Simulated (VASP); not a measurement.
# CsH2SNO3 (P2_1/c) in VASP: electric field gradients with r2SCAN

Aim: the electric field gradients of CsH2SNO3 with r2SCAN.

All numbers are computed with VASP 6.6.1; they aren't measurements. Logs are shortened: lines on timing, memory, paths and dates and some standing lists are left out, and cuts for length are marked.

**1. The cell of the first run**

Symmetry: P2_1/c, No. 14, monoclinic system. The conventional cell has a = 8.323 Å, b = 7.654 Å, c = 8.723 Å, α = 90.00°, β = 115.27°, γ = 90.00°. Within 5.2 Å of Cs (site symmetry 1) lie 14 O at 3.16 to 5.06 Å and 10 H at 3.39 to 5.03 Å and 7 N at 3.43 to 5.15 Å and 7 S at 3.85 to 5.13 Å and 5 Cs at 4.26 to 5.13 Å. Within 1.4 Å of H (site symmetry 1) lie 1 N at 1.03 Å. Within 1.4 Å of H (site symmetry 1) lie 1 N at 1.03 Å. S (site symmetry 1) has 3 O at 1.47 to 1.48 Å and 1 N at 1.68 Å within 2.0 Å. N (site symmetry 1) has 2 H at 1.03 Å within 1.4 Å. Within 2.1 Å of O (site symmetry 1) lie 1 S at 1.48 Å and 1 H at 2.03 Å. O (site symmetry 1) has 1 S at 1.48 Å within 2.0 Å. Within 2.0 Å of O (site symmetry 1) lie 1 S at 1.47 Å.

**2. Electric field gradients, r2SCAN**

POSCAR reads:

```
CsH2SNO3
1.0
    8.3230546831      0.0000000000      0.0000000000
    0.0000000000      7.6541740000      0.0000000000
   -3.7241519594      0.0000000000      7.8882965860
Cs H S N O
4 8 4 4 12
Direct
    0.1837100000      0.8539990000      0.9404860000
    0.8162900000      0.3539990000      0.5595140000
    0.8162900000      0.1460010000      0.0595140000
    0.1837100000      0.6460010000      0.4404860000
    0.5296060000      0.0075010000      0.3407520000
    0.4703940000      0.5075010000      0.1592480000
    0.4703940000      0.9924990000      0.6592480000
    0.5296060000      0.4924990000      0.8407520000
    0.6434390000      0.8825280000      0.2642790000
    0.3565610000      0.3825280000      0.2357210000
    0.3565610000      0.1174720000      0.7357210000
    0.6434390000      0.6174720000      0.7642790000
    0.7286840000      0.8483840000      0.5449230000
    0.2713160000      0.3483840000      0.9550770000
    0.2713160000      0.1516160000      0.4550770000
    0.7286840000      0.6516160000      0.0449230000
    0.6544310000      0.9625960000      0.3637690000
    0.3455690000      0.4625960000      0.1362310000
    0.3455690000      0.0374040000      0.6362310000
    0.6544310000      0.5374040000      0.8637690000
    0.5964030000      0.7127420000      0.5314320000
    0.4035970000      0.2127420000      0.9685680000
    0.4035970000      0.2872580000      0.4685680000
    0.5964030000      0.7872580000      0.0314320000
    0.7462150000      0.9808970000      0.6739590000
    0.2537850000      0.4808970000      0.8260410000
    0.2537850000      0.0191030000      0.3260410000
    0.7462150000      0.5191030000      0.1739590000
    0.8984250000      0.7717920000      0.5660610000
    0.1015750000      0.2717920000      0.9339390000
    0.1015750000      0.2282080000      0.4339390000
    0.8984250000      0.7282080000      0.0660610000
```

INCAR.step1 reads:

```
SYSTEM = CsH2SNO3
PREC = Accurate ; ENCUT = 520
ISMEAR = -1 ; SIGMA = 0.02
LREAL = Auto ; LASPH = .True.
NELM = 100 ; NBANDS = 102
GGA = PE ; ALGO = Normal
EDIFF = 1E-4 ; LWAVE = .True.
LCHARG = .False.
```

INCAR.step2 reads:

```
SYSTEM = CsH2SNO3
PREC = Accurate ; ENCUT = 520
EDIFF = 1E-8 ; ISMEAR = -1
SIGMA = 0.02 ; LREAL = Auto
LASPH = .True. ; NELM = 100
ALGO = Normal ; ISIF = 2
LWAVE = .False. ; LCHARG = .False.
METAGGA = R2SCAN ; LMIXTAU = .True.
LEFG = .True. ; NBANDS = 102
ISTART = 1
```

KPOINTS reads:

```
Automatic mesh
0
Gamma
  3 3 3
  0 0 0
```

Potentials or basis: VASP PAW PBE potentials, release 64 (Cs_sv, H, S, N, O).

Command:

```bash
$ cat potpaw_PBE.64/Cs_sv/POTCAR potpaw_PBE.64/H/POTCAR potpaw_PBE.64/S/POTCAR potpaw_PBE.64/N/POTCAR potpaw_PBE.64/O/POTCAR > POTCAR
$ cp INCAR.step1 INCAR
$ mpirun -np 1 vasp_std > vasp.out
$ cp INCAR.step2 INCAR
$ mpirun -np 1 vasp_std > vasp.out
```

OUTCAR:

```text
SYSTEM = CsH2SNO3
   PREC = Accurate
   ENCUT = 520
   EDIFF = 1E-8
   ISMEAR = -1
   LREAL = Auto
   LASPH = .True.
   NELM = 100
   ISIF = 2
   METAGGA = R2SCAN
   ISTART = 1

 ion  position               nearest neighbor table
   1  0.184  0.854  0.940-
   2  0.816  0.354  0.560-
   3  0.816  0.146  0.060-
   4  0.184  0.646  0.440-
   5  0.530  0.008  0.341-  17 1.03
   6  0.470  0.508  0.159-  18 1.03
   7  0.470  0.992  0.659-  19 1.03
   8  0.530  0.492  0.841-  20 1.03
   9  0.643  0.883  0.264-  17 1.03
  10  0.357  0.383  0.236-  18 1.03
  11  0.357  0.117  0.736-  19 1.03
  12  0.643  0.617  0.764-  20 1.03
  13  0.729  0.848  0.545-  29 1.47  25 1.48  21 1.48  17 1.68
  14  0.271  0.348  0.955-  30 1.47  26 1.48  22 1.48  18 1.68
  15  0.271  0.152  0.455-  31 1.47  27 1.48  23 1.48  19 1.68
  16  0.729  0.652  0.045-  32 1.47  28 1.48  24 1.48  20 1.68
  17  0.654  0.963  0.364-   5 1.03   9 1.03  13 1.68
  18  0.346  0.463  0.136-   6 1.03  10 1.03  14 1.68
  19  0.346  0.037  0.636-   7 1.03  11 1.03  15 1.68
  20  0.654  0.537  0.864-   8 1.03  12 1.03  16 1.68
  21  0.596  0.713  0.531-  13 1.48
  22  0.404  0.213  0.969-  14 1.48
  23  0.404  0.287  0.469-  15 1.48
  24  0.596  0.787  0.031-  16 1.48
  25  0.746  0.981  0.674-  13 1.48
  26  0.254  0.481  0.826-  14 1.48
  27  0.254  0.019  0.326-  15 1.48
  28  0.746  0.519  0.174-  16 1.48
  29  0.898  0.772  0.566-  13 1.47
  30  0.102  0.272  0.934-  14 1.47
  31  0.102  0.228  0.434-  15 1.47
  32  0.898  0.728  0.066-  16 1.47

  LATTYP: Found a simple monoclinic cell.
 ALAT       =     8.3230546831
 B/A-ratio  =     0.9196351930
 C/A-ratio  =     1.0480788905
 COS(beta)  =    -0.4269241001

  Lattice vectors:

 A1 = (   8.3230546831,   0.0000000000,   0.0000000000)
 A2 = (   0.0000000000,   7.6541740000,   0.0000000000)
 A3 = (  -3.7241519594,   0.0000000000,   7.8882965860)

Analysis of symmetry for initial positions (statically):
=====================================================================
 Subroutine PRICEL returns:
 Original cell was already a primitive cell.

 Routine SETGRP: Setting up the symmetry group for a
 simple monoclinic supercell.

 Subroutine GETGRP returns: Found  4 space group operations
 (whereof  2 operations were pure point group operations)
 out of a pool of  4 trial point group operations.

The static configuration has the point symmetry S_2 .
 The point group associated with its full space group is C_2h.

Analysis of symmetry for dynamics (positions and initial velocities):
=====================================================================
 Subroutine PRICEL returns:
 Original cell was already a primitive cell.

 Routine SETGRP: Setting up the symmetry group for a
 simple monoclinic supercell.

 Subroutine GETGRP returns: Found  4 space group operations
 (whereof  2 operations were pure point group operations)
 out of a pool of  4 trial point group operations.

The dynamic configuration has the point symmetry S_2 .
 The point group associated with its full space group is C_2h.

 Subroutine INISYM returns: Found  4 space group operations
 (whereof  2 operations are pure point group operations),
 and found     1 'primitive' translations

----------------------------------------------------------------------------------------

                                     Primitive cell

  volume of cell :     502.5327

  direct lattice vectors                    reciprocal lattice vectors
     8.323054683  0.000000000  0.000000000     0.120148195  0.000000000  0.056723290
     0.000000000  7.654174000  0.000000000     0.000000000  0.130647670  0.000000000
    -3.724151959  0.000000000  7.888296586     0.000000000  0.000000000  0.126770081

  length of vectors
     8.323054683  7.654174000  8.723217918     0.132865046  0.130647670  0.126770081

[... 116 lines left out ...]
   PREC   = accura    normal or accurate (medium, high low for compatibility)
   ISTART =      1    job   : 0-new  1-cont  2-samecut
   ICHARG =      0    charge: 1-file 2-atom 10-const
   ISPIN  =      1    spin polarized calculation?
   LNONCOLLINEAR =      F non collinear calculations
   LSORBIT =      F    spin-orbit coupling
   LASPH  =      T    aspherical Exc in radial PAW
   ENCUT  =  520.0 eV  38.22 Ry    6.18 a.u.  15.48 14.23 16.22*2*pi/ulx,y,z
   NELM   =    100;   NELMIN=  2; NELMDL=  0     # of ELM steps
   EDIFF  = 0.1E-07   stopping-criterion for ELM
   LREAL  =      T    real-space projection
   EDIFFG = 0.1E-06   stopping-criterion for IOM
   NSW    =      0    number of steps for IOM
   IBRION =     -1    ionic relax: 0-MD 1-quasi-New 2-CG
   NFREE  =      0    steps in history (QN), initial steepest desc. (CG)
   ISIF   =      2    stress and relaxation
   ISYM   =      2    0-nonsym 1-usesym 2-fastsym
   POTIM  = 0.5000    time-step for ionic-motion
   TEBEG  =    0.0;   TEEND  =   0.0 temperature during run
   PSTRESS=    0.0 pullay stress
   NELECT =     160.0000    total number of electrons
   NUPDOWN=      -1.0000    fix difference up-down
   EMIN   =  10.00;   EMAX   =-10.00  energy-range for DOS
   EFERMI =   0.00;   METHOD = LEGACY
   ISMEAR =    -1;   SIGMA  =   0.02  broadening in eV -4-tet -1-fermi 0-gaus
   EFERMI_NEDOS =   21; number of points for ismear=-14 and -15
   IALGO  =     38    algorithm
   IMIX   =      4    mixing-type and parameters
     AMIX     =   0.40;   BMIX     =  1.00
     AMIX_MAG =   1.60;   BMIX_MAG =  1.00
  volume/ion in A,a.u.               =      15.70       105.98
  Fermi-wavevector in a.u.,A,eV,Ry     =   1.117875  2.112478 17.002457  1.249645
  Thomas-Fermi vector in A             =   2.254502
   LORBIT       =      0    0 simple, 1 ext, 2 COOP (PROOUT), +10 PAW based schemes
   METAGGA = R2SCAN    functional components
   LHFCALC =     F    Hartree Fock is set to
   AEXX    =    0.0000 exact exchange contribution
   IVDW    =     0    specifies the selected vdW correction
   LEPSILON=     F    determine dielectric tensor
   LRPA    =     F    only Hartree local field effects (RPA)
 non-spin polarized calculation
  energy-cutoff  :      520.00
  volume of cell :      502.53
 maximum number of plane-waves:     13544
 NGX is ok and might be reduce to    64
   NGX = 31   NGY = 29   NGZ = 33

 number of electron     159.9999984 magnetization

 Free energy of the ion-electron system (eV)
  ---------------------------------------------------
  ext. energy  EPLUGINS =         0.00000000
  ---------------------------------------------------
  free energy    TOTEN  =      -308.23173370 eV

  energy without entropy =     -308.23173370  energy(sigma->0) =     -308.23173370

 E-fermi :  -0.4555     XC(G=0):  -8.6479

 val. band max:       -0.9585394768   @ k =   0.3333   0.0000  -0.0000
 cond. band min:       4.7721217800   @ k =   0.0000   0.0000   0.0000
 fundamental gap:      5.7306612568
 Fermi energy:        -0.4555432923

 k-point     1 :       0.0000    0.0000    0.0000
  band No.  band energies     occupation
      1     -24.2894      2.00000
      2     -24.2534      2.00000
      3     -24.2507      2.00000
      4     -24.2278      2.00000
      5     -20.5978      2.00000
      6     -20.5903      2.00000
[... 939 lines left out ...]
     91       7.3226      0.00000
     92       7.3968      0.00000
 [bands above 92 left out]

------------------------ aborting loop because EDIFF is reached ----------------------------------------

  FORCE on cell =-STRESS in cart. coord.  units (eV):
  Direction    XX          YY          ZZ          XY          YZ          ZX
  --------------------------------------------------------------------------------------
  -------------------------------------------------------------------------------------
  Total       -9.5209181     -7.9589207     -8.1446863      0.0000000      0.0000000      0.1343884
  in kB      -30.3546410    -25.3746728    -25.9669315      0.0000000      0.0000000      0.4284580
  external PRESSURE =     -27.2320818 kB  Pullay stress =       0.0000000 kB

 VOLUME and BASIS-vectors are now :
 -----------------------------------------------------------------------------
  energy-cutoff  :      520.00
  volume of cell :      502.53
      direct lattice vectors                 reciprocal lattice vectors
     8.323054683  0.000000000  0.000000000     0.120148195  0.000000000  0.056723290
     0.000000000  7.654174000  0.000000000     0.000000000  0.130647670  0.000000000
    -3.724151959  0.000000000  7.888296586     0.000000000  0.000000000  0.126770081

 POSITION                                       TOTAL-FORCE (eV/Angst)
 -----------------------------------------------------------------------------------
     -1.97348      6.53666      7.41883         0.005577      0.020700      0.023016
      4.71031      2.70957      4.41361        -0.005577      0.020700     -0.023016
      6.57239      1.11752      0.46946        -0.005577     -0.020700     -0.023016
     -0.11141      4.94460      3.47468         0.005577     -0.020700      0.023016
      3.13893      0.05741      2.68795         0.183545     -0.072324     -0.001797
      3.32205      3.88450      1.25620        -0.183545     -0.072324      0.001797
[... 24 lines left out ...]
     -0.77064      1.74674      3.42304         0.583038     -0.319485      0.154225
      7.23162      5.57383      0.52111        -0.583038     -0.319485     -0.154225
 -----------------------------------------------------------------------------------
    total drift:                                0.000000     -0.000000     -0.000000

  FREE ENERGIE OF THE ION-ELECTRON SYSTEM (eV)
  ---------------------------------------------------
  free  energy   TOTEN  =      -308.2317337032 eV

  energy  without entropy=     -308.2317337032  energy(sigma->0) =     -308.23173370

 Electric field gradients (V/A^2)
---------------------------------------------------------------------
 ion       V_xx      V_yy      V_zz      V_xy      V_xz      V_yz
---------------------------------------------------------------------
   1      -1.272   -37.035    38.307    -2.806   -10.184   -11.939
   2      -1.272   -37.035    38.307     2.806   -10.184    11.939
   3      -1.272   -37.035    38.307    -2.806   -10.184   -11.939
   4      -1.272   -37.035    38.307     2.806   -10.184    11.939
   5      24.223   -12.004   -12.219   -16.622     7.229    -3.350
   6      24.223   -12.004   -12.219    16.622     7.229     3.350
[... 24 lines left out ...]
  31      93.076   -41.094   -51.982   -76.739    20.527   -14.207
  32      93.076   -41.094   -51.982    76.739    20.527    14.207
---------------------------------------------------------------------

 Electric field gradients after diagonalization (V/A^2)
 (convention: |V_zz| > |V_xx| > |V_yy|)
----------------------------------------------------------------------
 ion       V_xx      V_yy      V_zz     asymmetry (V_yy - V_xx)/ V_zz
----------------------------------------------------------------------
   1     -39.389    -2.907    42.296       0.863
   2     -39.389    -2.907    42.296       0.863
   3     -39.389    -2.907    42.296       0.863
   4     -39.389    -2.907    42.296       0.863
   5     -18.525   -13.595    32.120       0.153
   6     -18.525   -13.595    32.120       0.153
[... 24 lines left out ...]
  31     -76.841   -54.373   131.214       0.171
  32     -76.841   -54.373   131.214       0.171
----------------------------------------------------------------------

           NMR quadrupolar parameters

 Cq : quadrupolar parameter    Cq=e*Q*V_zz/h
 eta: asymmetry parameters     (V_yy - V_xx)/ V_zz
 Q  : nuclear electric quadrupole moment in mb (millibarn)
----------------------------------------------------------------------
 ion       Cq(MHz)       eta       Q (mb)
----------------------------------------------------------------------
   1       0.102       0.863       1.000
   2       0.102       0.863       1.000
   3       0.102       0.863       1.000
   4       0.102       0.863       1.000
   5       0.078       0.153       1.000
   6       0.078       0.153       1.000
[... 24 lines left out ...]
  31       0.317       0.171       1.000
  32       0.317       0.171       1.000
----------------------------------------------------------------------
```

It took 34 min on 1 thread of Intel Xeon 6975P-C (Granite Rapids), shared host; peak memory 0.89 GiB.

Results:

| Quantity | Value |
| --- | --- |
| Free energy | -308.2317 eV |
| Pressure | -2.7 GPa |
| Largest force | 0.759 eV/Å |
| Band gap on the k mesh | 5.73 eV (least direct gap 5.75 eV) |
| Largest electric field gradient by atom | Cs +42.3; H +32.1, +30.1 (each value once); S +30.4; N -86.2; O +132.5, +133.0, +131.2 (each value once) V/Å² |

Forces in eV/Å, atoms in the order of the input:
```
Cs   0.006  0.021  0.023
Cs  -0.006  0.021 -0.023
Cs  -0.006 -0.021 -0.023
Cs   0.006 -0.021  0.023
H    0.184 -0.072 -0.002
H   -0.184 -0.072  0.002
H   -0.184  0.072  0.002
H    0.184  0.072 -0.002
H   -0.091  0.169  0.242
H    0.091  0.169 -0.242
H    0.091 -0.169 -0.242
H   -0.091 -0.169  0.242
S   -0.139  0.003  0.231
S    0.139  0.003 -0.231
S    0.139 -0.003 -0.231
S   -0.139 -0.003  0.231
N   -0.119 -0.338  0.059
N    0.119 -0.338 -0.059
N    0.119  0.338 -0.059
N   -0.119  0.338  0.059
O    0.464  0.454  0.124
O   -0.464  0.454 -0.124
O   -0.464 -0.454 -0.124
O    0.464 -0.454  0.124
O    0.121 -0.587 -0.465
O   -0.121 -0.587  0.465
O   -0.121  0.587  0.465
O    0.121  0.587 -0.465
O   -0.583  0.319 -0.154
O    0.583  0.319  0.154
O    0.583 -0.319  0.154
O   -0.583 -0.319 -0.154
```

Stress tensor (GPa, compression positive):
```
-3.04  0.00  0.04
 0.00 -2.54  0.00
 0.04  0.00 -2.60
```

Electric field gradients, principal values (V/Å²):
```csv
atom,least,middle,greatest (by size)
1 Cs,-2.907,-39.389,42.296
2 Cs,-2.907,-39.389,42.296
3 Cs,-2.907,-39.389,42.296
4 Cs,-2.907,-39.389,42.296
5 H,-13.595,-18.525,32.120
6 H,-13.595,-18.525,32.120
7 H,-13.595,-18.525,32.120
8 H,-13.595,-18.525,32.120
9 H,-12.907,-17.183,30.090
10 H,-12.907,-17.183,30.090
11 H,-12.907,-17.183,30.090
12 H,-12.907,-17.183,30.090
13 S,-11.254,-19.193,30.447
14 S,-11.254,-19.193,30.447
15 S,-11.254,-19.193,30.447
16 S,-11.254,-19.193,30.447
17 N,24.352,61.822,-86.174
18 N,24.352,61.822,-86.174
19 N,24.352,61.822,-86.174
20 N,24.352,61.822,-86.174
21 O,-57.743,-74.727,132.470
22 O,-57.743,-74.727,132.470
23 O,-57.743,-74.727,132.470
24 O,-57.743,-74.727,132.470
25 O,-58.061,-74.897,132.958
26 O,-58.061,-74.897,132.958
27 O,-58.061,-74.897,132.958
28 O,-58.061,-74.897,132.958
29 O,-54.373,-76.841,131.214
30 O,-54.373,-76.841,131.214
31 O,-54.373,-76.841,131.214
32 O,-54.373,-76.841,131.214
```

Caveat: without QUAD_EFG the Cq values of the log hold for a quadrupole moment of 1 mb, not for the nuclei; the PAW data sets were made with another functional, which shifts forces and pressure a little; spin-orbit coupling is left out, which moves the levels of the heavy elements. A k mesh can miss the band edges.
